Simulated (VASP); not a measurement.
# Si (I4_1/amd) in VASP: a series of runs, part 2 of 2

VASP 6.6.1. The steps go on from the part before.

### 3 Single point, PBE (19.97 Å³/atom)

Contents of INCAR:

```
SYSTEM = Si
PREC = Accurate
ENCUT = 520
EDIFF = 1E-6
ISMEAR = 0
SIGMA = 0.05
LREAL = .False.
LASPH = .True.
NELM = 100
ALGO = Normal
ISIF = 2
LWAVE = .False.
LCHARG = .False.
GGA = PE
NBANDS = 11
```

Contents of KPOINTS:

```
regular mesh
0
Gamma
  10 10 10
  0 0 0
```

Contents of POSCAR:

```
Si
1.0
    0.0000000000      2.8133484578      2.5224482273
    2.8133484578      0.0000000000      2.5224482273
    2.8133484578      2.8133484578      0.0000000000
Si
2
Direct
    0.5000000000      0.5000000000      0.5000000000
    0.7500000000      0.7500000000      0.7500000000
```

Potentials or basis: VASP PAW PBE potentials, release 64 (Si).

Run with:

```console
cat potpaw_PBE.64/Si/POTCAR > POTCAR
mpirun -np 1 vasp_std > vasp.out
```

OUTCAR:

```text
SYSTEM = Si
   PREC = Accurate
   ENCUT = 520
   EDIFF = 1E-6
   ISMEAR = 0
   LREAL = .False.
   LASPH = .True.
   NELM = 100
   ISIF = 2
   GGA = PE

 ion  position               nearest neighbor table
   1  0.500  0.500  0.500-   2 2.36   2 2.36   2 2.36   2 2.36
   2  0.750  0.750  0.750-   1 2.36   1 2.36   1 2.36   1 2.36

  LATTYP: Found a body centered tetragonal cell.
 ALAT       =     3.9786755447
 C/A-ratio  =     1.2679838800

  Lattice vectors:

 A1 = (   0.0000000000,  -2.8133484578,  -2.5224482273)
 A2 = (   0.0000000000,   2.8133484578,  -2.5224482273)
 A3 = (   2.8133484578,   0.0000000000,   2.5224482273)

Analysis of symmetry for initial positions (statically):
=====================================================================
 Subroutine PRICEL returns:
 Original cell was already a primitive cell.

 Routine SETGRP: Setting up the symmetry group for a
 body centered tetragonal supercell.

 Subroutine GETGRP returns: Found 16 space group operations
 (whereof  8 operations were pure point group operations)
 out of a pool of 16 trial point group operations.

The static configuration has the point symmetry D_2d.
 The point group associated with its full space group is D_4h.

Analysis of symmetry for dynamics (positions and initial velocities):
=====================================================================
 Subroutine PRICEL returns:
 Original cell was already a primitive cell.

 Routine SETGRP: Setting up the symmetry group for a
 body centered tetragonal supercell.

 Subroutine GETGRP returns: Found 16 space group operations
 (whereof  8 operations were pure point group operations)
 out of a pool of 16 trial point group operations.

The dynamic configuration has the point symmetry D_2d.
 The point group associated with its full space group is D_4h.

 Subroutine INISYM returns: Found 16 space group operations
 (whereof  8 operations are pure point group operations),
 and found     1 'primitive' translations

----------------------------------------------------------------------------------------

                                     Primitive cell

  volume of cell :      39.9300

  direct lattice vectors                    reciprocal lattice vectors
     0.000000000  2.813348458  2.522448227    -0.177724163  0.177724163  0.198220124
     2.813348458  0.000000000  2.522448227     0.177724163 -0.177724163  0.198220124
     2.813348458  2.813348458  0.000000000     0.177724163  0.177724163 -0.198220124

  length of vectors
     3.778581031  3.778581031  3.978675545     0.320098381  0.320098381  0.320098381

  position of ions in fractional coordinates (direct lattice)
     0.500000000  0.500000000  0.500000000
     0.750000000  0.750000000  0.750000000

  ion indices of the primitive-cell ions
   primitive index   ion index
                 1           1
                 2           2

----------------------------------------------------------------------------------------

 KPOINTS: regular mesh

Automatic generation of k-mesh.
 Grid dimensions read from file:
 generate k-points for:   10   10   10

 Generating k-lattice:

  Cartesian coordinates                     Fractional coordinates (reciprocal lattice)
    -0.017772416  0.017772416  0.019822012     0.100000000  0.000000000  0.000000000
     0.017772416 -0.017772416  0.019822012     0.000000000  0.100000000  0.000000000
     0.017772416  0.017772416 -0.019822012    -0.000000000 -0.000000000  0.100000000

  Length of vectors
     0.032009838  0.032009838  0.032009838

  Shift w.r.t. Gamma in fractional coordinates (k-lattice)
     0.000000000  0.000000000  0.000000000

 Subroutine IBZKPT returns following result:
 ===========================================

 Found    102 irreducible k-points:

 Following reciprocal coordinates:
            Coordinates               Weight
  0.000000  0.000000  0.000000      1.000000
  0.100000 -0.000000  0.000000      8.000000
  0.200000 -0.000000  0.000000      8.000000
  0.300000 -0.000000  0.000000      8.000000
  0.400000 -0.000000  0.000000      8.000000
  0.500000 -0.000000  0.000000      4.000000
[... 16 lines left out ...]
  0.300000  0.300000  0.000000      2.000000
  0.400000  0.300000  0.000000      8.000000
 [... further k-points ...]
   k-points           NKPTS =    102   k-points in BZ     NKDIM =    102   number of bands    NBANDS=     11
   number of dos      NEDOS =    301   number of ions     NIONS =      2
   total plane-waves  NPLWV =  23520
   dimension x,y,z NGX =    28 NGY =   28 NGZ =   30
   dimension x,y,z NGXF=    56 NGYF=   56 NGZF=   60
   ions per type =               2
   NGX,Y,Z   is equivalent  to a cutoff of  12.32, 12.32, 12.54 a.u.
   NGXF,Y,Z  is equivalent  to a cutoff of  24.64, 24.64, 25.07 a.u.
 SYSTEM =  Si
   PREC   = accura    normal or accurate (medium, high low for compatibility)
   ISTART =      0    job   : 0-new  1-cont  2-samecut
   ICHARG =      2    charge: 1-file 2-atom 10-const
   ISPIN  =      1    spin polarized calculation?
   LNONCOLLINEAR =      F non collinear calculations
   LSORBIT =      F    spin-orbit coupling
   LASPH  =      T    aspherical Exc in radial PAW
   ENCUT  =  520.0 eV  38.22 Ry    6.18 a.u.   7.03  7.03  7.40*2*pi/ulx,y,z
   NELM   =    100;   NELMIN=  2; NELMDL= -5     # of ELM steps
   EDIFF  = 0.1E-05   stopping-criterion for ELM
   LREAL  =      F    real-space projection
   EDIFFG = 0.1E-04   stopping-criterion for IOM
   NSW    =      0    number of steps for IOM
   IBRION =     -1    ionic relax: 0-MD 1-quasi-New 2-CG
   NFREE  =      0    steps in history (QN), initial steepest desc. (CG)
   ISIF   =      2    stress and relaxation
   ISYM   =      2    0-nonsym 1-usesym 2-fastsym
   POTIM  = 0.5000    time-step for ionic-motion
   TEBEG  =    0.0;   TEEND  =   0.0 temperature during run
   PSTRESS=    0.0 pullay stress
   NELECT =       8.0000    total number of electrons
   NUPDOWN=      -1.0000    fix difference up-down
   EMIN   =  10.00;   EMAX   =-10.00  energy-range for DOS
   EFERMI =   0.00;   METHOD = LEGACY
   ISMEAR =     0;   SIGMA  =   0.05  broadening in eV -4-tet -1-fermi 0-gaus
   EFERMI_NEDOS =   21; number of points for ismear=-14 and -15
   IALGO  =     38    algorithm
   IMIX   =      4    mixing-type and parameters
     AMIX     =   0.40;   BMIX     =  1.00
     AMIX_MAG =   1.60;   BMIX_MAG =  1.00
  volume/ion in A,a.u.               =      19.97       134.73
  Fermi-wavevector in a.u.,A,eV,Ry     =   0.957940  1.810244 12.485378  0.917649
  Thomas-Fermi vector in A             =   2.087003
   LORBIT       =      0    0 simple, 1 ext, 2 COOP (PROOUT), +10 PAW based schemes
   GGA     = PE    functional components
   LHFCALC =     F    Hartree Fock is set to
   AEXX    =    0.0000 exact exchange contribution
   IVDW    =     0    specifies the selected vdW correction
   LEPSILON=     F    determine dielectric tensor
   LRPA    =     F    only Hartree local field effects (RPA)
 non-spin polarized calculation
 Gauss-broadening in eV      SIGMA  =   0.05
  energy-cutoff  :      520.00
  volume of cell :       39.93
 maximum number of plane-waves:      1105
   NGX = 15   NGY = 15   NGZ = 15

 number of electron       8.0000000 magnetization

 Free energy of the ion-electron system (eV)
  ---------------------------------------------------
  ext. energy  EPLUGINS =         0.00000000
  ---------------------------------------------------
  free energy    TOTEN  =       -10.76022538 eV

  energy without entropy =      -10.75999864  energy(sigma->0) =      -10.76011201

 E-fermi :   6.0091     XC(G=0):  -9.4363

 val. band max:        5.9809152341   @ k =   0.1000  -0.0000   0.0000
 cond. band min:       6.0255305703   @ k =   0.5000   0.5000   0.0000
 fundamental gap:      0.0446153362
 Fermi energy:         6.0091163903

 k-point     1 :       0.0000    0.0000    0.0000
  band No.  band energies     occupation
      1      -6.1081      2.00000
      2       5.6493      2.00000
      3       5.6493      2.00000
      4       6.3294      0.00000
      5       8.2182      0.00000
      6       8.6301      0.00000
      7       8.6301      0.00000
      8       9.1438      0.00000
      9      12.6455      0.00000
     10      13.8410      0.00000
     11      14.3430      0.00000
[... 309 lines left out ...]
 k-point    24 :       0.4000    0.3000    0.0000
  band No.  band energies     occupation
      1      -3.6908      2.00000
      2       0.7561      2.00000
      3       2.8003      2.00000
      4       2.9575      2.00000
      5       6.2816      0.00000
      6       7.8519      0.00000
      7      12.7377      0.00000
      8      12.8810      0.00000
      9      16.0635      0.00000
     10      16.9775      0.00000
     11      18.5386      0.00000

 [... further k-points ...]
[... 5 lines left out ...]
  --------------------------------------------------------------------------------------
  -------------------------------------------------------------------------------------
  Total       -0.2543494     -0.2543494      1.8296302      0.0000000     -0.0000000      0.0000000
  in kB      -10.2056795    -10.2056795     73.4132740      0.0000000     -0.0000000      0.0000000
  external PRESSURE =      17.6673050 kB  Pullay stress =       0.0000000 kB

 VOLUME and BASIS-vectors are now :
 -----------------------------------------------------------------------------
  energy-cutoff  :      520.00
  volume of cell :       39.93
      direct lattice vectors                 reciprocal lattice vectors
     0.000000000  2.813348458  2.522448227    -0.177724163  0.177724163  0.198220124
     2.813348458  0.000000000  2.522448227     0.177724163 -0.177724163  0.198220124
     2.813348458  2.813348458  0.000000000     0.177724163  0.177724163 -0.198220124

 POSITION                                       TOTAL-FORCE (eV/Angst)
 -----------------------------------------------------------------------------------
      2.81335      2.81335      2.52245         0.000000      0.000000      0.000000
      4.22002      4.22002      3.78367        -0.000000     -0.000000     -0.000000
 -----------------------------------------------------------------------------------
    total drift:                                0.000000      0.000000     -0.000000

  FREE ENERGIE OF THE ION-ELECTRON SYSTEM (eV)
  ---------------------------------------------------
  free  energy   TOTEN  =       -10.7602253844 eV

  energy  without entropy=      -10.7599986372  energy(sigma->0) =      -10.76011201
```

OSZICAR:

```text
N       E                     dE             d eps       ncg     rms          rms(c)
DAV:   1     0.831879318815E+01    0.83188E+01   -0.33059E+03  2244   0.588E+02
DAV:   2    -0.103654033492E+02   -0.18684E+02   -0.18063E+02  2973   0.875E+01
DAV:   3    -0.109342331995E+02   -0.56883E+00   -0.56171E+00  2869   0.132E+01
DAV:   4    -0.109384598069E+02   -0.42266E-02   -0.42261E-02  2753   0.143E+00
DAV:   5    -0.109384989573E+02   -0.39150E-04   -0.39150E-04  2851   0.126E-01    0.485E+00
DAV:   6    -0.108149897642E+02    0.12351E+00   -0.70923E-02  2557   0.109E+00    0.295E+00
DAV:   7    -0.107589246460E+02    0.56065E-01   -0.13391E-01  2558   0.161E+00    0.185E-01
DAV:   8    -0.107600256621E+02   -0.11010E-02   -0.58274E-03  2588   0.414E-01    0.816E-02
DAV:   9    -0.107602019691E+02   -0.17631E-03   -0.17267E-04  2771   0.828E-02    0.606E-02
DAV:  10    -0.107602250212E+02   -0.23052E-04   -0.21672E-05  2664   0.264E-02    0.621E-03
DAV:  11    -0.107602253844E+02   -0.36314E-06   -0.16529E-06  2825   0.688E-03
   1 F= -.10760225E+02 E0= -.10760112E+02  d E =-.226747E-03
```

stdout:

```text
POSCAR found type information on POSCAR Si
 POSCAR found :  1 types and       2 ions
 scaLAPACK will be used
 LDA part: xc-table for (Slater+PW92), standard interpolation
 POSCAR, INCAR and KPOINTS ok, starting setup
 FFT: planning ... GRIDC
 FFT: planning ... GRID_SOFT
 FFT: planning ... GRID
 WAVECAR not read
 entering main loop
```

Wall time 44 s (1 thread of Intel Xeon 8259CL, shared host); peak memory 0.17 GiB.

Results:

```yaml
Free_energy: -10.7602 eV
Pressure: 1.8 GPa
Band_gap_on_the_k_mesh: zero (bands 4 and 5 overlap by 0.53 eV)
```

Caveat: semilocal functionals underestimate gaps, so a narrow gap can read as zero.
